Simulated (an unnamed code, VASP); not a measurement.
**BeCo in two plane-wave programs**

Aim: how closely do two programs agree when they are given the same cell, functional and k mesh? The cell is taken from a series of runs on this material, whose earlier steps may have relaxed, scaled, displaced or heated it; both programs get it as it stands.

Method: plane waves, with VASP 6.6.1 beside it; PBEsol, in the unnamed code.

### 1. The starting structure

It takes space group Pm-3m (No. 221, cubic). Conventional cell: a = 2.568 Å, b = 2.568 Å, c = 2.568 Å, α = 90.00°, β = 90.00°, γ = 90.00°. Nearest to Be lie 8 Co at 2.22 Å. Nearest to Co lie 8 Be at 2.22 Å. Farther neighbours are not listed.

### 2. The unnamed code: zone-centre phonons, PBEsol

Unnamed-code runs on norm-conserving files, of PseudoDojo where its log says so.

Second derivatives magnify differences that forces hide, and they need a tight electronic threshold.

Contents of input.yaml:

```yaml
crystal:
  lattice:
    - [2.5675119103, 0.0, 0.0]
    - [0.0, 2.5675119103, 0.0]
    - [0.0, 0.0, 2.5675119103]
  atoms:
    - { symbol: Be, position: [0.0, 0.0, 0.0] }
    - { symbol: Co, position: [0.5, 0.5, 0.5], spin: -0.45 }
kpoints:
  mp_grid: { grid: [16, 16, 16] }
hamiltonian:
  xc: pbesol
  pseudopotentials: { kind: nc, accuracy: standard }
scf:
  occupations: { method: gaussian, width: 0.15 }
output:
  eigenvalues: true
  populations: true
magnetization:
  spin_polarized: true
phonons:
  method: dfpt
  qmesh: [2, 2, 2]
  temperatures: { t_max: 1000, t_step: 50 }
  qpath:
    path:
      - [[0.0, 0.0, 0.0], [0.0, 0.5, 0.0], [0.5, 0.5, 0.0], [0.0, 0.0, 0.0], [0.5, 0.5, 0.5], [0.0, 0.5, 0.0]]
      - [[0.5, 0.5, 0.5], [0.5, 0.5, 0.0]]
    npoints: 10
```

Command:

```
> dft run input.yaml --threads 4 --pin off --max-ram 7168MiB --backend cpu --events-out ev --progress --plain --runs-dir out
```

Numbers of over 12 decimals in the logs are rounded to 6 here.

The program printed:

```text
Engine: dft, aarch64-unknown-linux-gnu
Pseudopotentials: kind: nc
Pseudopotential: Be, nc, valence charge 4, recommended cutoff 1197.300995 eV (normal), Be.nc.paw (PseudoDojo's, or run here from an input of PseudoDojo's; its table is named by hamiltonian.pseudopotentials.accuracy)
Pseudopotential: Co, nc, valence charge 17, recommended cutoff 1306.14654 eV (normal), Co.nc.paw (PseudoDojo's, or run here from an input of PseudoDojo's; its table is named by hamiltonian.pseudopotentials.accuracy)
Functional definition: PBEsol
  exchange = pbesol_x
  correlation = pbesol_c
Crystal: 2 atoms, lattice volume = 16.925 Å³
Basis set: ecut = 1306.14654 eV, 1839 PW (Γ), exchange–correlation on 64×64×64 points (8 copies of the dense FFT grid, shifted against one another)
Bands: 15, of which v1, the nominal top of the filled ones, is band 11 counted from 1 (10 counted from 0)
Symmetry: 48 space group operations
Space group: Pm-3m (ITA 221), of the structure as read, at distance tolerance 2.6e-5 Å
Magnetic group: BNS 221.92 (UNI 1594), of the structure as read, at distance tolerance 2.6e-5 Å
k-points: 165 of 4096
Non-local potential: Be, projectors of the file, l = 0: 2, l = 1: 2
Non-local potential: Co, projectors of the file, l = 0: 2, l = 1: 2, l = 2: 2
Initial density: superposition of atomic densities (chi_scale 0.1, normalization cell)
Starting moments: Σ|m| = 0.45 μB on 1 of 2 sites
Initial wavefunctions: pseudopotential atomic-orbital guess
Functional: x = pbesol(κ = 0.804, μ = 0.123457), c = pbesol(β = 0.046)
SCF 1 converged in 10 iterations: F = -4537.102029 eV  dr2 = 8.54e-12
a single point of the input's cell can leave the moments in the input for a lower state (scf.lower_state_search): this run first made a single point of its cell. This run's own SCFs start from the density of the state that the single point found, with the moments in the input. The single point stayed on the moments in the input.
Initial density: read from a saved state, or passed on in memory by an earlier SCF of this step, an earlier step, the calling program or the single point that the run made first
Stability of the state it starts from, as read at its close in the collinear treatment: not read negative (Ritz values of 1 − χ₀K, real part plus size of imaginary part, from 0.35 to 0.39, by its mixing steps under the symmetry group of the SCF that read it); its run was given moments
Starting moments: Σ|m| = 0.45 μB on 1 of 2 sites; this step starts from the density that it was given
iter 1 solved again at ethr=4.35e-7 eV; its pass at ethr=3.10e-3 eV (dr2=9.13e-5 eV) is discarded
SCF iter   1: F=—  HF=-4537.102046 eV  |F-HF|=—  |Δ(HF+E_count)|=         —  Δρ=1.75e-6 (↑8.75e-7 ↓1.75e-6)  dr2=3.12e-10  dr2_m=6.50e-11  M=-0.391 μB ∫|m|=0.452 μB  β_m=0.30  ethr=4.35e-7  ⟨swp⟩=3.1  Hψ=40815  notcnv=0
eigensolver tolerance schedule: the retry pair's looser diagonalisation over-reported the residual by 292798.40 of it (diagonalisation noise at an unbounded share of the residual, at the tolerance the schedule requests for it); recorded, not acted on — ethr = c·dr2/N_el stays at c = 1.0e-1
preconditioner: auto → none  [metal: Δε(μ)=0.010 eV  Ē_g=10.287 eV  σ=0.150 eV  W_gap=0.04  n_scr=6 (ndim 8)  ℏωp=29.9 eV  f_vac=0.000  D(μ)=1.69/eV (n_scr^D=26)]
SCF iter   2: F=—  HF=-4537.102029 eV  |F-HF|=—  |Δ(HF+E_count)|=   1.73e-5  Δρ=7.04e-7 (↑5.05e-7 ↓7.04e-7)  dr2=1.18e-10  dr2_m=8.92e-12  M=-0.391 μB ∫|m|=0.452 μB  β_m=0.26  ethr=1.48e-12  ⟨swp⟩=4.4  Hψ=14292  notcnv=0
SCF iter   3: F=—  HF=-4537.102029 eV  |F-HF|=—  |Δ(HF+E_count)|=  2.36e-11  Δρ=4.37e-7 (↑2.60e-7 ↓4.37e-7)  dr2=1.55e-11  dr2_m=7.14e-12  M=-0.391 μB ∫|m|=0.452 μB  β_m=0.24  ethr=1.00e-12  ⟨swp⟩=1.0  Hψ=4955  notcnv=0
SCF iter   4: F=—  HF=-4537.102029 eV  |F-HF|=—  |Δ(HF+E_count)|=  9.09e-13  Δρ=3.61e-7 (↑2.09e-7 ↓3.61e-7)  dr2=1.04e-11  dr2_m=5.12e-12  M=-0.391 μB ∫|m|=0.452 μB  β_m=0.62  ethr=1.00e-12  ⟨swp⟩=6.5  Hψ=22613  notcnv=0
SCF iter   5: F=-4537.102029 eV  HF=-4537.102029 eV  |F-HF|=1.82e-12  |Δ(HF+E_count)|=  9.09e-13  Δρ=1.11e-7 (↑7.21e-8 ↓1.11e-7)  dr2=1.35e-12  dr2_m=2.46e-13  M=-0.391 μB ∫|m|=0.452 μB  ethr=1.00e-12  ⟨swp⟩=5.2  Hψ=18836  notcnv=0
SCF 2 converged in 5 iterations: F = -4537.102029 eV  dr2 = 1.35e-12
iter 1 solved again at ethr=4.35e-7 eV; its pass at ethr=3.10e-3 eV (dr2=9.13e-5 eV) is discarded
SCF iter   1: F=—  HF=-4537.102047 eV  |F-HF|=—  |Δ(HF+E_count)|=         —  Δρ=1.80e-6 (↑8.67e-7 ↓1.80e-6)  dr2=3.06e-10  dr2_m=6.50e-11  M=-0.391 μB ∫|m|=0.452 μB  β_m=0.30  ethr=4.35e-7  ⟨swp⟩=3.1  Hψ=40808  notcnv=0
eigensolver tolerance schedule: the retry pair's looser diagonalisation over-reported the residual by 298455.99 of it (diagonalisation noise at an unbounded share of the residual, at the tolerance the schedule requests for it); recorded, not acted on — ethr = c·dr2/N_el stays at c = 1.0e-1
SCF iter   2: F=—  HF=-4537.102029 eV  |F-HF|=—  |Δ(HF+E_count)|=   1.83e-5  Δρ=5.94e-7 (↑4.51e-7 ↓5.94e-7)  dr2=1.06e-10  dr2_m=4.13e-12  M=-0.391 μB ∫|m|=0.452 μB  β_m=0.26  ethr=1.46e-12  ⟨swp⟩=4.5  Hψ=14344  notcnv=0
SCF iter   3: F=—  HF=-4537.102029 eV  |F-HF|=—  |Δ(HF+E_count)|=  1.91e-11  Δρ=3.68e-7 (↑2.05e-7 ↓3.68e-7)  dr2=1.29e-11  dr2_m=2.50e-12  M=-0.391 μB ∫|m|=0.452 μB  β_m=0.22  ethr=1.00e-12  ⟨swp⟩=1.0  Hψ=4952  notcnv=0
SCF iter   4: F=-4537.102029 eV  HF=-4537.102029 eV  |F-HF|=6.37e-12  |Δ(HF+E_count)|=  1.82e-12  Δρ=2.99e-7 (↑1.55e-7 ↓2.99e-7)  dr2=8.84e-12  dr2_m=1.73e-12  M=-0.391 μB ∫|m|=0.452 μB  ethr=1.00e-12  ⟨swp⟩=3.5  Hψ=13449  notcnv=0
SCF 3 converged in 4 iterations: F = -4537.102029 eV  dr2 = 8.84e-12
phonons: the bands overlap, so this run is a metal and interpolates without the dipole-dipole term. If the crystal is really an insulator or semiconductor, its LO-TO splitting is missing
NSCF: frozen V_eff on 165 k-points
WARN: eigensolver did not converge (σ=↑ k=82): 1 band(s) unlocked after 20 sweeps at ethr=1.04e-12 eV (storage-precision floor; scheduled 1.00e-12 eV) (lowest unlocked band 14, counted from 0; max residual 4.17e-6 eV among the unlocked bands, 4.17e-6 eV over every band; other slots of this pass that fall short are told together in one closing line; warning suppressed until the next SCF loop or pass starts)
WARN: eigensolver did not converge in 5 slots of this pass, the one above among them; of largest residual over every band (σ=↓ k=83): 1 band(s) unlocked (lowest unlocked band 14, counted from 0; max residual 3.65e-5 eV among the unlocked bands, 3.65e-5 eV over every band); of lowest unlocked band (σ=↑ k=82): band 14
NSCF: frozen V_eff on 405 k-points
DFPT response loops at q = (0, 0, 0) (fractional): preconditioner auto → Kerker (q_TF=auto, 2.828 Å⁻¹) (partly filled bands, converged f_vac=0.000); β = 1.00, the filter's whole step (`scf.mixing.beta` (0.30) is not read by the response loops under this deck's `scf.mixing.preconditioner`; to damp them name `kerker` or `kerker_dos`, under which they read `scf.mixing.beta`, and type it under 1.00, their step now; both keys bind the ground state too); Broyden in place of MSR1
NSCF: frozen V_eff on 1458 k-points
DFPT response loops at q = (0, 0, -0.5) (fractional): mixed as the last ones told, above
NSCF: frozen V_eff on 1458 k-points
DFPT response loops at q = (0, -0.5, -0.5) (fractional): mixed as the last ones told, above
NSCF: frozen V_eff on 810 k-points
DFPT response loops at q = (-0.5, -0.5, -0.5) (fractional): mixed as the last ones told, above
SCF converged after 5 iterations
Magnetization: -0.3911 μB (10.3044 up, 10.6956 down)
Absolute magnetization: 0.4519 μB (∫|ρ↑−ρ↓|)
Spin contamination: 0.0027 ħ² per cell (⟨S²⟩ above its minimum at these occupations)
Per-site moments (μB) at R_I (Å): [(0.018265, 0.917206), (-0.412539, 0.917206)]
Free energy (F): -4537.102029 eV
Harris-Foulkes:  -4537.102029 eV  (|F-HF|=1.82e-12)
Internal energy: -4537.082963 eV  (E = F + TS)
E sigma→0 (E₀):  -4537.092496 eV
Entropy (-TS):   -0.019065 eV (-9.533 meV/atom)
Fermi energy:    15.727284 eV
--- Per-component energies (eV) ---
  E_band       = -426.927845
  E_kinetic    = 2079.604917
  E_local      = -3480.408198  (includes V_loc(G=0)·N_el)
  E_nonlocal   = -791.469928
  E_hartree    = 1210.861483
  E_xc         = -823.147112
  E_vxc        = -656.377591  (∫ρ·V_xc dr)
  E_ewald      = -2732.524125
  E_smearing   = -0.019065  (= −TS)
  E_closure    = -0.000000  (closes the sum)
  Σ components = -4537.102029   (vs F -4537.102029, Δ=0.00e0)
--- Band table (eV; the first three rows and the last of 330) ---
  k-point 0 ↑: bands = [... 7 lower, 13.0163, 15.9599, 15.9599, 15.9599, 23.5640, 23.5640, 23.5640, 31.3129]
  k-point 1 ↑: bands = [... 7 lower, 13.0356, 15.8960, 15.8960, 15.9640, 23.1085, 23.7060, 23.7060, 31.3128]
  k-point 2 ↑: bands = [... 7 lower, 13.0908, 15.7225, 15.7225, 15.9757, 22.0336, 24.1139, 24.1139, 31.3125]
  k-point 164 ↓: bands = [... 7 lower, 11.5395, 16.2280, 16.2280, 22.5098, 22.5098, 22.5098, 23.1890, 23.1890]
--- Phonons (Γ-DFPT): 2 representative perturbations + reference (Σ response iterations 6) ---
  ASR residual: 2.705e-4 → 0.000e0 eV/Å²; symmetrization residual: 4.291e-7 eV/Å²
  ASR residual per site (eV/Å²): 5.08e-5 2.71e-4
  Γ frequencies (cm⁻¹): 0.00 0.00 0.00 542.58 542.58 542.58
--- Phonons (arbitrary-q DFPT): 4 irreducible q on the 2×2×2 mesh ---
  q = [0.0000, 0.0000, 0.0000] (star 1, of the zone-centre solve; hermiticity 1.01e-7, symmetrization 5.04e-15): -0.00 0.00 0.00 542.58 542.58 542.58
  q = [0.0000, 0.0000, -0.5000] (star 3, 4 solved perturbations in 2268 linear systems a pass and spin channel, the states on 729 of 4096 k-point pairs; hermiticity 4.34e-13, symmetrization 7.00e-13, the responses' own estimated error 3.9e-5 eV/Å²): 213.47 213.47 264.46 466.42 531.68 531.68
  q = [0.0000, -0.5000, -0.5000] (star 3, 4 solved perturbations in 2268 linear systems a pass and spin channel, the states on 729 of 4096 k-point pairs; hermiticity 3.00e-8, symmetrization 2.37e-13, the responses' own estimated error 3.9e-5 eV/Å²): 124.42 124.42 243.91 509.80 541.21 541.21
  q = [-0.5000, -0.5000, -0.5000] (star 1, 2 solved perturbations on 405 of 4096 k-point pairs; hermiticity 1.68e-12, symmetrization 1.81e-12, the responses' own estimated error 3.8e-5 eV/Å²): 264.17 264.17 264.17 533.78 533.78 533.78
  sum rule: each row above includes the acoustic sum rule's correction from the zone centre's row sums; it moved no ω² by more than (1.24 cm⁻¹)²
  mesh force constants: q→R imaginary residual 2.26e-17; ASR residual 2.705e-4 → 0.000e0 eV/Å²; symmetrization residual 1.954e-14 eV/Å²
  interpolated dispersion: 62 rows × 6 modes
  density of states and harmonic sums: on the 24×24×24 q-mesh, interpolated from the force constants of a 2×2×2 supercell (no non-analytic term)
  largest difference from the sums on the solved wave vectors: F 5.45e-2 eV, S 8.68e-5 and C_V 3.23e-5 eV/K
  zero-point energy: 0.133809 eV/cell   skipped modes (ω ≤ 0): 3   left out of the sums: 3.62e-5 of the cell's modes: C_V's classical limit lies that fraction below 3 k_B per atom; for a crystal, a wire or a layer, F and S can be off by more, and a phonons.interpolated_qmesh denser along its periods is the remedy for the sampling
--- Löwdin populations: 2 sites ---
  site symbol       q [e]    m [muB]
     0     Be      3.0524     0.0049
     1     Co     17.2138    -0.4201
  spilling = 0.034944 (of n_electrons = 21.000000)
```

Elapsed: 3.9 min, on 4 threads of Arm Neoverse V2, shared host.

(Continued in part 2 of 2.)

[Lines on the potential files, build, host, timing and source positions are cut from VASP's logs without a mark.]

[Logs are printed without paths, hosts, clocks, repeated set-up lines and the standing remarks that a program may print on its own settings, such as how far it seeks lower states.]

[Hosts, paths, dates, database ids (printed as entryN), source tags and the programs' standing remarks are cut or masked in the printed files.]

[VASP runs that did not converge can be left out without a line of their own.]
